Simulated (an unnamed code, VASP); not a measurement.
## BAs in two plane-wave programs

One calculation is typed for both programs; each brings its own data sets. How far apart do they land? The cell is taken from a series of runs on this material, whose earlier steps may have relaxed, scaled, displaced or heated it; both programs get it as it stands.

Calculated with the unnamed code; plane waves, with VASP 6.6.1 beside it; PBE.

### 1. Set-up

Symmetry: R3m, No. 160, trigonal system. The conventional cell has a = 3.367 Å, b = 3.367 Å, c = 8.348 Å, α = 90.00°, β = 90.00°, γ = 120.00°. B has 4 As at 2.07 to 2.08 Å nearest. Nearest to As lie 4 B at 2.07 to 2.08 Å. Farther neighbours are not listed.

### 2. The unnamed code: zone-centre phonons, PBE

The unnamed code runs on its PAW soft_1 files.

Second derivatives magnify differences that forces hide, and they need a tight electronic threshold.

The input, input.yaml:

```yaml
crystal:
  lattice:
    - [0.0195188708, 2.4001362421, 2.4001362421]
    - [2.4001362421, 0.0195188708, 2.4001362421]
    - [2.4001362421, 2.4001362421, 0.0195188708]
  atoms:
    - { symbol: B, position: [-0.0003602282, -0.0003602282, -0.0003602282] }
    - { symbol: As, position: [0.7503602282, 0.7503602282, 0.7503602282] }
kpoints:
  mp_grid: { grid: [12, 12, 12] }
hamiltonian:
  xc: pbe
  pseudopotentials: { kind: paw, paw: { folder: soft_1 } }
scf:
  occupations: { method: fixed }
output:
  eigenvalues: true
phonons:
  method: dfpt
  dielectric: true
  rigid_motions: translations
```

Started as:

```bash
dft run input.yaml --threads 4 --pin off --max-ram 10240MiB --backend cpu --events-out ev --progress --plain --runs-dir out
```

Numbers of over 12 decimals in the logs are rounded to 6 here.

The log of the run:

```text
Engine: dft, aarch64-unknown-linux-gnu
Pseudopotentials: kind: paw
Pseudopotential: B, paw, valence charge 3, recommended cutoff 420 eV (normal), soft_1/B.paw
Pseudopotential: As, paw, valence charge 15, recommended cutoff 420 eV (normal), soft_1/As.paw
Functional definition: PBE
  parameter kappa = 0.804
  parameter beta = 0.066725
  exchange = pbe_x(kappa = kappa, mu = beta*pi^2/3)
  correlation = pbe_c(beta = beta)
Crystal: 2 atoms, lattice volume = 27.315 Å³
Basis set: ecut = 420 eV, 531 PW (Γ), exchange–correlation on 48×48×48 points (8 copies of the dense FFT grid, shifted against one another)
Bands: 13, of which v1, the nominal top of the filled ones, is band 9 counted from 1 (8 counted from 0)
Symmetry: 6 space group operations
k-points: 476 of 1728 (irreducible under 2 space group operations, time reversal used)
Non-local potential: B, projectors of the file, l = 0: 2, l = 1: 2, l = 2: 1
Non-local potential: As, projectors of the file, l = 0: 2, l = 1: 2, l = 2: 3, l = 3: 1
PAW form: soft (Blöchl's): semilocal exchange-correlation on the pseudo side does not see the compensation charge
PAW one-centre angular grid: B, 110 points (default); XC on 64 Gauss nodes
PAW one-centre angular grid: As, 590 points (default); XC on 64 Gauss nodes
Initial density: superposition of atomic densities (chi_scale 0.1, normalization cell, long waves kept (reshape's long-wave potential 0.00 eV rms))
Initial wavefunctions: pseudopotential atomic-orbital guess
Functional: x = pbe(κ = 0.804, μ = 0.219515), c = pbe(β = 0.066725)
SCF iter   1: F=—  HF=-5012.738746 eV  |F-HF|=—  |Δ(HF+E_count)|=         —  Δρ=7.77e-2  dr2=2.14e0  ethr=3.10e-3  ⟨swp⟩=4.3  Hψ=31519  notcnv=0  defer=593
preconditioner: auto → none  [insulator: Δε(μ)=1.726 eV  Ē_g=12.423 eV  n_scr=8 (ndim 8)  ℏωp=20.1 eV  f_vac=0.000  ε∞_Penn≈3.6]
SCF iter   2: F=—  HF=-5012.136883 eV  |F-HF|=—  |Δ(HF+E_count)|=   6.02e-1  Δρ=2.57e-2  dr2=1.56e-1  ethr=3.10e-3  ⟨swp⟩=2.5  Hψ=13514  notcnv=0  defer=755
SCF iter   3: F=—  HF=-5012.106398 eV  |F-HF|=—  |Δ(HF+E_count)|=   3.05e-2  Δρ=1.12e-2  dr2=2.30e-2  ethr=8.68e-4  ⟨swp⟩=2.5  Hψ=9980  notcnv=0  defer=901
SCF iter   4: F=—  HF=-5012.106283 eV  |F-HF|=—  |Δ(HF+E_count)|=   1.15e-4  Δρ=4.55e-3  dr2=4.43e-3  ethr=1.28e-4  ⟨swp⟩=2.9  Hψ=9998  notcnv=0  defer=935
SCF iter   5: F=—  HF=-5012.105521 eV  |F-HF|=—  |Δ(HF+E_count)|=   7.62e-4  Δρ=1.01e-3  dr2=2.04e-4  ethr=2.46e-5  ⟨swp⟩=3.0  Hψ=11427  notcnv=0  defer=943
SCF iter   6: F=—  HF=-5012.105537 eV  |F-HF|=—  |Δ(HF+E_count)|=   1.56e-5  Δρ=1.23e-4  dr2=2.85e-6  ethr=1.13e-6  ⟨swp⟩=3.0  Hψ=11392  notcnv=0  defer=940
SCF iter   7: F=—  HF=-5012.105539 eV  |F-HF|=—  |Δ(HF+E_count)|=   1.94e-6  Δρ=7.94e-6  dr2=1.31e-8  ethr=1.58e-8  ⟨swp⟩=2.0  Hψ=8092  notcnv=0
SCF iter   8: F=—  HF=-5012.105539 eV  |F-HF|=—  |Δ(HF+E_count)|=   1.25e-7  Δρ=1.06e-6  dr2=3.24e-10  ethr=7.26e-11  ⟨swp⟩=2.3  Hψ=9273  notcnv=0
SCF iter   9: F=-5012.105539 eV  HF=-5012.105539 eV  |F-HF|=2.73e-12  |Δ(HF+E_count)|=  4.55e-12  Δρ=2.28e-7  dr2=9.24e-12  ethr=1.00e-12  ⟨swp⟩=6.7  Hψ=33045  notcnv=0
SCF 1 converged in 9 iterations: F = -5012.105539 eV  dr2 = 9.24e-12
  greatest PAW one-centre occupation: 0.999 electrons in one spin orbital (limit 2), on the As atom at site 1 (counted from 0), in its partial waves of l = 2
NSCF: frozen V_eff on 5 k-points
DFPT response loops at Γ: preconditioner auto → none (the input reference at scf.mixing.eps_inf says where Resta's filter doesn't serve); β = 0.50; Broyden in place of MSR1
── the response to a field inside a basis, on 12×12×12 k-points: an SCF that follows is theirs, and a resumed run solves both again ──
Bands: 10, of which v1, the nominal top of the filled ones, is band 9 counted from 1 (8 counted from 0)
k-points: 182 of 1728 (time reversal used)
Initial density: handed on by an earlier stage of this run
Initial wavefunctions: pseudopotential atomic-orbital guess (no wavefunctions were taken with the density)
Eigensolver: Dense (182 Hₖ)
SCF iter   1: F=—  HF=-5012.104820 eV  |F-HF|=—  |Δ(HF+E_count)|=         —  Δρ=1.22e-4  dr2=9.26e-7  ethr=1.00e-1
preconditioner: auto → none  [insulator: Δε(μ)=1.309 eV  Ē_g=9.675 eV  n_scr=8 (ndim 8)  ℏωp=20.1 eV  f_vac=0.001  ε∞_Penn≈5.3]
SCF iter   2: F=—  HF=-5012.104822 eV  |F-HF|=—  |Δ(HF+E_count)|=   1.58e-6  Δρ=6.55e-5  dr2=3.02e-7  ethr=5.14e-9
SCF iter   3: F=-5012.104822 eV  HF=-5012.104822 eV  |F-HF|=1.61e-8  |Δ(HF+E_count)|=   6.23e-7  Δρ=1.22e-5  dr2=2.34e-8  ethr=1.68e-9
SCF 1 converged in 3 iterations: F = -5012.104822 eV  dr2 = 2.34e-8
DFPT response loops at Γ: mixed as the last ones told, above
SCF converged after 9 iterations
Free energy (F): -5012.105539 eV
Harris-Foulkes:  -5012.105539 eV  (|F-HF|=2.73e-12)
Internal energy: -5012.105539 eV  (E = F + TS)
E sigma→0 (E₀):  -5012.105539 eV
Fermi energy:    10.697673 eV
--- Per-component energies (eV) ---
  E_band       = -218.590223
  E_kinetic    = 146.810692
  E_local      = -1956.678654  (includes V_loc(G=0)·N_el)
  E_nonlocal   = -384.205548
  E_hartree    = 1102.155746
  E_xc         = -103.337052
  E_vxc        = -112.620053  (∫ρ·V_xc dr)
  E_paw        = -2092.427752  (= ΣΔE_a)
  E_vpaw       = -116.208153  (= ΣTr[D̂ρ^β])
  E_aug_tail   = -0.000002  (compensation charges beyond the density's cutoff)
  E_ewald      = -1724.422970
  E_smearing   = -0.000000  (= −TS)
  E_closure    = 0.000000  (closes the sum)
  Σ components = -5012.105539   (vs F -5012.105539, Δ=0.00e0)
--- Band table (eV; the first three rows and the last of 476) ---
  k-point 0: bands = [... 5 lower, -4.7159, 10.5971, 10.6977, 10.6977, 13.7968, 14.0040, 14.0040, 15.3257]
  k-point 1: bands = [... 5 lower, -4.6012, 9.6595, 10.3893, 10.4751, 14.0016, 14.1930, 14.2927, 15.9776]
  k-point 2: bands = [... 5 lower, -4.2610, 7.7480, 9.9275, 10.0040, 13.9073, 14.7452, 14.8898, 17.3178]
  k-point 475: bands = [... 5 lower, -1.9426, 1.8935, 8.9305, 8.9305, 13.5023, 15.5225, 15.5225, 19.6074]
--- Phonons (Γ-DFPT): 2 representative perturbations + reference, on 476 of 1728 k-points (Σ response iterations 6) ---
  k mesh reduced under 2 symmetry operations, with k and −k counted as one. Each operation leaves every solved perturbation unchanged. A smaller set is not considered because the run solves the response to a homogeneous field
  ASR residual: 1.339e-4 → 0.000e0 eV/Å²; symmetrization residual: 4.287e-7 eV/Å²
  ASR residual per site (eV/Å²): 2.06e-5 1.34e-4
  Γ frequencies (cm⁻¹): 0.00 0.00 0.00 681.74 693.20 693.20
  ε∞ (high-frequency dielectric tensor):
        9.788266     0.073486     0.073486
        0.073486     9.788266     0.073486
        0.073486     0.073486     9.788266
  ε⁰ (static dielectric tensor: ions relaxed, cell fixed):
        9.885819     0.070667     0.070667
        0.070667     9.885819     0.070667
        0.070667     0.070667     9.885819
  ε⁰ − ε∞ (ionic part):
        0.097553    -0.002820    -0.002820
       -0.002820     0.097553    -0.002820
       -0.002820    -0.002820     0.097553
  softest optical mode at Γ: 681.74 cm⁻¹; the repairs (sum rule, projections) moved no ω² at Γ by more than (1.06 cm⁻¹)²
  Born effective charges Z* (e; rows j = field, columns β = displacement):
    site 0:
        -0.49306    0.00987    0.00987
         0.00987   -0.49306    0.00987
         0.00987    0.00987   -0.49306
    site 1:
         0.49306   -0.00987   -0.00987
        -0.00987    0.49306   -0.00987
        -0.00987   -0.00987    0.49306
  Z* charge neutrality: 2.761e-3 e pre-enforcement
  solved inside a basis spanned on kpoints, on 12×12×12 k-points, its susceptibility summed on 16×16×16: ε∞ is read to err by 3.3e-2, Z* by 1.8e-2 e (field_mesh: kpoints solves on kpoints); Z* is corrected for what the basis lacks
  optical modes at Γ without the LO–TO term, one row a degenerate level:
      ω (cm⁻¹)  modes    IR ((D/Å)²/amu)
        681.74      1             0.5471
        693.20      2             1.2354
  optical modes at Γ + LO–TO along q̂ = [1.0000, 0.0000, 0.0000]:
      ω (cm⁻¹)  modes    IR ((D/Å)²/amu)
        682.61      1             0.5481
        693.20      1             0.6177
        695.76      1             0.6167
  optical modes at Γ + LO–TO along q̂ = [0.0000, 1.0000, 0.0000]:
      ω (cm⁻¹)  modes    IR ((D/Å)²/amu)
        682.61      1             0.5481
        693.20      1             0.6177
        695.76      1             0.6167
  optical modes at Γ + LO–TO along q̂ = [0.0000, 0.0000, 1.0000]:
      ω (cm⁻¹)  modes    IR ((D/Å)²/amu)
        682.61      1             0.5481
        693.20      1             0.6177
        695.76      1             0.6167
```

Elapsed: 26 s, on 4 threads of Arm Neoverse V2, shared host; peak memory 0.87 GiB.

Reading the cycles: dr2 is the Hartree energy of the density residual (eV), the measure of convergence; HF is the Harris–Foulkes estimate of the energy, which meets the free energy F at convergence.

(Part 1 of 2 ends here.)

[Lines on the potential files, build, host, timing and source positions are cut from VASP's logs without a mark.]

[Logs are printed without paths, hosts, clocks, repeated set-up lines and the standing remarks that a program may print on its own settings, such as how far it seeks lower states.]

[Hosts, paths, dates, database ids (printed as entryN), source tags and the programs' standing remarks are cut or masked in the printed files.]

[VASP runs that did not converge can be left out without a line of their own.]
